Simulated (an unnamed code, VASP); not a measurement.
**Cross-check of SmS between VASP and the unnamed code**

One calculation is typed for both programs; each brings its own data sets and cutoff. How far apart do they land?

Calculated with the unnamed code; plane waves, with VASP 6.6.1 beside it; single point at PBEsol, DFT+U.

In doubt: a part-filled 4f shell, where there is one, can sit in one of many states, so energies may not be the lowest and differences between runs may mislead; derivatives with an open 4f shell can jump between states, which bears on forces and vibrations.

**1. Starting point**

Symmetry: Fm-3m, No. 225, cubic system. The conventional cell has a = 5.662 Å, b = 5.662 Å, c = 5.662 Å, α = 90.00°, β = 90.00°, γ = 90.00°. Sm has 6 S at 2.83 Å nearest. Nearest to S lie 6 Sm at 2.83 Å. Farther neighbours and most contacts between anions are not listed.

Coordinates:

```xyz
2
Lattice="0.0000 2.8310 2.8310 2.8310 0.0000 2.8310 2.8310 2.8310 0.0000" Properties=species:S:1:pos:R:3 pbc="T T T"
Sm    2.8310    2.8310    2.8310
S     0.0000    0.0000    0.0000
```

**2. VASP: single point, PBEsol, DFT+U**

A single point gives forces, pressure and levels at one fixed geometry, so differences don't come from the geometry; what else differs is listed under the comparison.

Lines of VASP's logs that name or quote its potential files are left out.

The input, INCAR:

```
SYSTEM = SmS
PREC = Accurate
ENCUT = 450
EDIFF = 1E-05
NELM = 150
ISMEAR = 0
SIGMA = 0.05
LREAL = .FALSE.
ALGO = Normal
GGA = PS
NBANDS = 18
ISPIN = 2
MAGMOM = 5 0
LDAU = .TRUE.
LDAUTYPE = 2
LDAUL = 3 -1
LDAUU = 6 0
LDAUJ = 0 0
LDAUPRINT = 1
LASPH = .TRUE.
LMAXMIX = 6
AMIX = 0.2
BMIX = 1E-04
AMIX_MAG = 0.8
BMIX_MAG = 1E-04
LORBIT = 11
LWAVE = .FALSE.
LCHARG = .FALSE.
KPAR = 4
```

The input, POSCAR:

```
SmS
1.0
    0.0000000000      2.8310008525      2.8310008525
    2.8310008525      0.0000000000      2.8310008525
    2.8310008525      2.8310008525      0.0000000000
Sm S
1 1
Direct
    0.5000000000      0.5000000000      0.5000000000
    0.0000000000      0.0000000000      0.0000000000
```

The input, KPOINTS:

```
Automatic mesh
0
Gamma
10 10 10
0 0 0
```

PAW data sets: Sm and S (PBE family, release 64).

Launch:

```console
mpirun -np 4 vasp_std
```

Numbers of over 12 decimals in the logs are rounded to 6 here.

The log of the run:

```text
[banner, memory and clock lines left out]
running    4 mpi-ranks, on    1 nodes
 distrk:  each k-point on    1 cores,    4 groups
 distr:  one band on    1 cores,    1 groups

 POSCAR found type information on POSCAR SmS
 POSCAR found :  2 types and       2 ions
|                                                                             |
|               ----> ADVICE to this user running VASP <----                  |
|                                                                             |
|     You enforced a specific xc type in the INCAR file but a different       |
|     [... a line on the potential file left out ...]
|     I HOPE YOU KNOW WHAT YOU ARE DOING!                                     |
|                                                                             |

 LDA part: xc-table for (Slater+PW92), standard interpolation
 POSCAR, INCAR and KPOINTS ok, starting setup
 FFT: planning ... GRIDC
 FFT: planning ... GRID_SOFT
 FFT: planning ... GRID
 WAVECAR not read
 entering main loop
       N       E                     dE             d eps       ncg     rms          rms(c)
DAV:   1     0.132454626048E+03    0.13245E+03   -0.74879E+03  4248   0.402E+03
DAV:   2     0.957876835244E+01   -0.12288E+03   -0.11216E+03  4352   0.331E+02
DAV:   3    -0.833052139515E+01   -0.17909E+02   -0.17544E+02  5696   0.128E+02
DAV:   4    -0.989216713912E+01   -0.15616E+01   -0.15081E+01  6468   0.305E+01
DAV:   5    -0.100312179427E+02   -0.13905E+00   -0.13875E+00  6006   0.761E+00    0.337E+01
DAV:   6    -0.152385260525E+02   -0.52073E+01   -0.10433E+01  6048   0.518E+01    0.274E+01
DAV:   7    -0.152274768389E+02    0.11049E-01   -0.12169E+00  5184   0.251E+01    0.189E+01
DAV:   8    -0.162866120989E+02   -0.10591E+01   -0.48041E+00  5540   0.346E+01    0.130E+01
DAV:   9    -0.167888974108E+02   -0.50229E+00   -0.21254E-01  6144   0.902E+00    0.877E+00
DAV:  10    -0.171115747852E+02   -0.32268E+00   -0.66777E-02  6232   0.446E+00    0.413E+00
DAV:  11    -0.171330400813E+02   -0.21465E-01   -0.78386E-02  5434   0.595E+00    0.260E+00
DAV:  12    -0.171604477170E+02   -0.27408E-01   -0.25711E-02  6578   0.296E+00    0.994E-01
DAV:  13    -0.171659575327E+02   -0.55098E-02   -0.41096E-03  6064   0.125E+00    0.581E-01
DAV:  14    -0.171692257909E+02   -0.32683E-02   -0.82896E-04  6070   0.511E-01    0.430E-01
DAV:  15    -0.171709311827E+02   -0.17054E-02   -0.43823E-04  6298   0.326E-01    0.193E-01
DAV:  16    -0.171718764416E+02   -0.94526E-03   -0.71854E-04  5870   0.516E-01    0.898E-02
DAV:  17    -0.171719017555E+02   -0.25314E-04   -0.77463E-05  5986   0.123E-01    0.105E-01
DAV:  18    -0.171718940469E+02    0.77085E-05   -0.57042E-06  4014   0.381E-02
   1 F= -.17171894E+02 E0= -.17171663E+02  d E =-.462582E-03  mag=     5.9807
```

From OUTCAR (step 2):

```text
ion  position               nearest neighbor table
   1  0.500  0.500  0.500-   2 2.83   2 2.83   2 2.83   2 2.83   2 2.83   2 2.83
   2  0.000  0.000  0.000-   1 2.83   1 2.83   1 2.83   1 2.83   1 2.83   1 2.83

  LATTYP: Found a face centered cubic cell.
 ALAT       =     5.6620017050

 Subroutine GETGRP returns: Found 48 space group operations
 (whereof 48 operations were pure point group operations)

The static configuration has the point symmetry O_h .

 Found     47 irreducible k-points:

   k-points           NKPTS =     47   k-points in BZ     NKDIM =     47   number of bands    NBANDS=     18

   dimension x,y,z NGX =    28 NGY =   28 NGZ =   28
   dimension x,y,z NGXF=    56 NGYF=   56 NGZF=   56

   ENCUT  =  450.0 eV  33.07 Ry    5.75 a.u.   6.92  6.92  6.92*2*pi/ulx,y,z

   NELECT =      22.0000    total number of electrons

 k-points in reciprocal lattice and weights: Automatic mesh
   0.00000000  0.00000000  0.00000000       0.001
   0.10000000  0.00000000  0.00000000       0.008
   0.20000000  0.00000000  0.00000000       0.008
   0.30000000  0.00000000  0.00000000       0.008
   0.40000000  0.00000000  0.00000000       0.008
   0.50000000  0.00000000  0.00000000       0.004
   0.10000000  0.10000000  0.00000000       0.006
   0.20000000  0.10000000  0.00000000       0.024
   0.30000000  0.10000000  0.00000000       0.024
[...]
-0.30000000  0.40000000  0.20000000       0.024
  -0.30000000  0.50000000  0.20000000       0.012

atom =   1  type =  1  l = 3

 onsite density matrix

spin component  1

  0.9474 -0.0000 -0.0141  0.0000 -0.0000  0.0000 -0.0000
 -0.0000 -0.0035  0.0000 -0.0000 -0.0000  0.0000 -0.0000
 -0.0141  0.0000  0.9547 -0.0000 -0.0000 -0.0000 -0.0000
  0.0000 -0.0000 -0.0000  0.9365 -0.0000 -0.0000 -0.0000
 -0.0000 -0.0000 -0.0000 -0.0000  0.9547  0.0000  0.0141
  0.0000  0.0000 -0.0000 -0.0000  0.0000  0.9655 -0.0000
 -0.0000 -0.0000 -0.0000 -0.0000  0.0141 -0.0000  0.9474

spin component  2

  0.0031  0.0000  0.0014  0.0000 -0.0000  0.0000  0.0000
  0.0000  0.0003  0.0000 -0.0000  0.0000 -0.0000 -0.0000
  0.0014  0.0000  0.0024  0.0000 -0.0000  0.0000 -0.0000
  0.0000 -0.0000  0.0000  0.0042  0.0000  0.0000  0.0000
 -0.0000  0.0000 -0.0000  0.0000  0.0024  0.0000 -0.0014
  0.0000 -0.0000  0.0000  0.0000  0.0000  0.0012 -0.0000
  0.0000 -0.0000 -0.0000  0.0000 -0.0014 -0.0000  0.0031

 occupancies and eigenvectors

  o = -0.0035  v = -0.0000 -1.0000  0.0000 -0.0000  0.0000 -0.0000 -0.0000  0.0000  0.0000  0.0000  0.0000  0.0000  0.0000  0.0000      0.0000  0.0000  0.0000  0.0000  0.0000  0.0000  0.0000  0.0000  0.0000  0.0000  0.0000  0.0000  0.0000  0.0000
  o =  0.0003  v =  0.0000  0.0000  0.0000  0.0000  0.0000  0.0000  0.0000 -0.0000  1.0000  0.0000 -0.0000 -0.0000  0.0000 -0.0000      0.0000  0.0000  0.0000  0.0000  0.0000  0.0000  0.0000  0.0000  0.0000  0.0000  0.0000  0.0000  0.0000  0.0000
  o =  0.0012  v =  0.0000  0.0000  0.0000  0.0000  0.0000  0.0000  0.0000  0.0018 -0.0000 -0.0023 -0.0000 -0.0004  1.0000 -0.0003      0.0000  0.0000  0.0000  0.0000  0.0000  0.0000  0.0000  0.0000  0.0000  0.0000  0.0000  0.0000  0.0000  0.0000
[...]
o =  0.0012  v =  0.0000  0.0000  0.0000  0.0000  0.0000  0.0000  0.0000  0.0011 -0.0000 -0.0014  0.0000  0.7906  0.0005  0.6124      0.0000  0.0000  0.0000  0.0000  0.0000  0.0000  0.0000  0.0000  0.0000  0.0000  0.0000  0.0000  0.0000  0.0000
  o =  0.0042  v =  0.0000  0.0000  0.0000  0.0000  0.0000  0.0000  0.0000 -0.7906 -0.0000 -0.6124  0.0010 -0.0026 -0.0000  0.0034      0.0000  0.0000  0.0000  0.0000  0.0000  0.0000  0.0000  0.0000  0.0000  0.0000  0.0000  0.0000  0.0000  0.0000
  o =  0.0042  v =  0.0000  0.0000  0.0000  0.0000  0.0000  0.0000  0.0000 -0.0034  0.0000 -0.0026  0.0026  0.6124 -0.0000 -0.7906      0.0000  0.0000  0.0000  0.0000  0.0000  0.0000  0.0000  0.0000  0.0000  0.0000  0.0000  0.0000  0.0000  0.0000
  o =  0.0042  v =  0.0000  0.0000  0.0000  0.0000  0.0000  0.0000  0.0000 -0.0008  0.0000 -0.0006 -1.0000  0.0016 -0.0000 -0.0021      0.0000  0.0000  0.0000  0.0000  0.0000  0.0000  0.0000  0.0000  0.0000  0.0000  0.0000  0.0000  0.0000  0.0000
  o =  0.9365  v = -0.0002  0.0000 -0.0002 -0.9748  0.1366 -0.0000 -0.1763  0.0000  0.0000  0.0000  0.0000  0.0000  0.0000  0.0000      0.0000  0.0000  0.0000  0.0000  0.0000  0.0000  0.0000  0.0000  0.0000  0.0000  0.0000  0.0000  0.0000  0.0000
  o =  0.9365  v = -0.0006 -0.0000 -0.0004  0.2230  0.5969  0.0000 -0.7707  0.0000  0.0000  0.0000  0.0000  0.0000  0.0000  0.0000      0.0000  0.0000  0.0000  0.0000  0.0000  0.0000  0.0000  0.0000  0.0000  0.0000  0.0000  0.0000  0.0000  0.0000
  o =  0.9365  v =  0.7906 -0.0000  0.6124 -0.0001  0.0005 -0.0000 -0.0006  0.0000  0.0000  0.0000  0.0000  0.0000  0.0000  0.0000      0.0000  0.0000  0.0000  0.0000  0.0000  0.0000  0.0000  0.0000  0.0000  0.0000  0.0000  0.0000  0.0000  0.0000
  o =  0.9655  v =  0.0041 -0.0000 -0.0053 -0.0000  0.0970  0.9924  0.0751  0.0000  0.0000  0.0000  0.0000  0.0000  0.0000  0.0000      0.0000  0.0000  0.0000  0.0000  0.0000  0.0000  0.0000  0.0000  0.0000  0.0000  0.0000  0.0000  0.0000  0.0000
  o =  0.9655  v =  0.6124 -0.0000 -0.7906  0.0000 -0.0012 -0.0065 -0.0009  0.0000  0.0000  0.0000  0.0000  0.0000  0.0000  0.0000      0.0000  0.0000  0.0000  0.0000  0.0000  0.0000  0.0000  0.0000  0.0000  0.0000  0.0000  0.0000  0.0000  0.0000
  o =  0.9655  v =  0.0004  0.0000 -0.0006  0.0000  0.7846 -0.1227  0.6077  0.0000  0.0000  0.0000  0.0000  0.0000  0.0000  0.0000      0.0000  0.0000  0.0000  0.0000  0.0000  0.0000  0.0000  0.0000  0.0000  0.0000  0.0000  0.0000  0.0000  0.0000

 average (electrostatic) potential at core
       1 -37.0479       2 -86.7519

 E-fermi :   4.7604

 spin component 1
 k-point     1 :       0.0000    0.0000    0.0000
  band No.  band energies     occupation
    ...
      7       2.1610      1.00000
      8       2.1610      1.00000
      9       3.8400      1.00000
     10       3.8400      1.00000
     11       3.8400      1.00000
     12       4.9943      0.00000
     13       4.9943      0.00000
     14       4.9943      0.00000
     15       6.1813      0.00000
     16       6.1813      0.00000
    ...

 k-point     2 :       0.1000    0.0000    0.0000
  band No.  band energies     occupation
    ...
      8       2.0292      1.00000
      9       3.8149      1.00000
     10       3.8150      1.00000
     11       3.8406      1.00000
     12       4.7165      0.89256
     13       4.7783      0.30588
     14       4.7783      0.30568
     15       6.3143      0.00000
     16       6.4249      0.00000
     17       6.4250      0.00000
    ...

 k-point     3 :       0.2000    0.0000    0.0000
  band No.  band energies     occupation
    ...
     10       3.7606      1.00000
     11       3.8423      1.00000
     12       4.4026      1.00000
     13       4.4909      1.00000
     14       4.4909      1.00000
     15       6.5371      0.00000
     16       7.0313      0.00000
     17       7.0313      0.00000
     18       8.8314      0.00000

 k-point     4 :       0.3000    0.0000    0.0000
  band No.  band energies     occupation
    ...
     10       3.7090      1.00000
     11       3.8444      1.00000
     12       4.2329      1.00000
     13       4.3210      1.00000
     14       4.3210      1.00000
     15       6.9793      0.00000
     16       7.9152      0.00000
     17       7.9152      0.00000
     18       9.7524      0.00000

 k-point     5 :       0.4000    0.0000    0.0000
  band No.  band energies     occupation
    ...
     10       3.6755      1.00000
     11       3.8460      1.00000
     12       4.1599      1.00000
     13       4.2406      1.00000
     14       4.2407      1.00000
     15       7.7030      0.00000
     16       8.9318      0.00000
     17       8.9319      0.00000
     18       9.6826      0.00000

 k-point     6 :       0.5000    0.0000    0.0000
  band No.  band energies     occupation
    ...
     10       3.6642      1.00000
     11       3.8467      1.00000
     12       4.1410      1.00000
     13       4.2173      1.00000
     14       4.2173      1.00000
     15       8.4156      0.00000
     16       9.0854      0.00000
     17       9.5236      0.00000
     18       9.9593      0.00000

  Total        2.0438534      2.0438534      2.0438534      0.0000000      0.0000000      0.0000000
  in kB       72.1622923     72.1622923     72.1622923      0.0000000      0.0000000      0.0000000
  external PRESSURE =      72.1622923 kB  Pullay stress =       0.0000000 kB

  energy-cutoff  :      450.00
  volume of cell :       45.38
      direct lattice vectors                 reciprocal lattice vectors
     0.000000000  2.831000852  2.831000852    -0.176615984  0.176615984  0.176615984
     2.831000852  0.000000000  2.831000852     0.176615984 -0.176615984  0.176615984
     2.831000852  2.831000852  0.000000000     0.176615984  0.176615984 -0.176615984

 POSITION                                       TOTAL-FORCE (eV/Angst)
 -----------------------------------------------------------------------------------
      2.83100      2.83100      2.83100        -0.000000      0.000000      0.000000
      0.00000      0.00000      0.00000         0.000000     -0.000000     -0.000000
 -----------------------------------------------------------------------------------
    total drift:                                0.000000      0.000000      0.000000

  FREE ENERGIE OF THE ION-ELECTRON SYSTEM (eV)
  ---------------------------------------------------
  free  energy   TOTEN  =       -17.1718940469 eV

  energy  without entropy=      -17.1714314645  energy(sigma->0) =      -17.17166276

 total charge
# of ion       s       p       d       f       tot
--------------------------------------------------
    1        2.025   5.685   0.374   5.711  13.796
    2        1.317   2.462   0.000   0.000   3.780
--------------------------------------------------
tot          3.343   8.147   0.374   5.711  17.576

 magnetization (x)
# of ion       s       p       d       f       tot
--------------------------------------------------
    1       -0.016  -0.085   0.083   5.680   5.661
    2       -0.009  -0.075   0.000   0.000  -0.084
--------------------------------------------------
tot         -0.025  -0.161   0.083   5.680   5.577

[... 6 further parts left out ...]
```

DFT+U on an f shell has many metastable occupations, and no search among them was made.

[end of part 1 of 2]

[Lines on the potential files, build, host, timing and source positions are cut from VASP's logs without a mark.]

[Logs are printed without paths, hosts, clocks, repeated set-up lines and the standing remarks that a program may print on its own settings, such as how far it seeks lower states.]

[Hosts, paths, dates, database ids (printed as entryN), source tags and the programs' standing remarks are cut or masked in the printed files.]
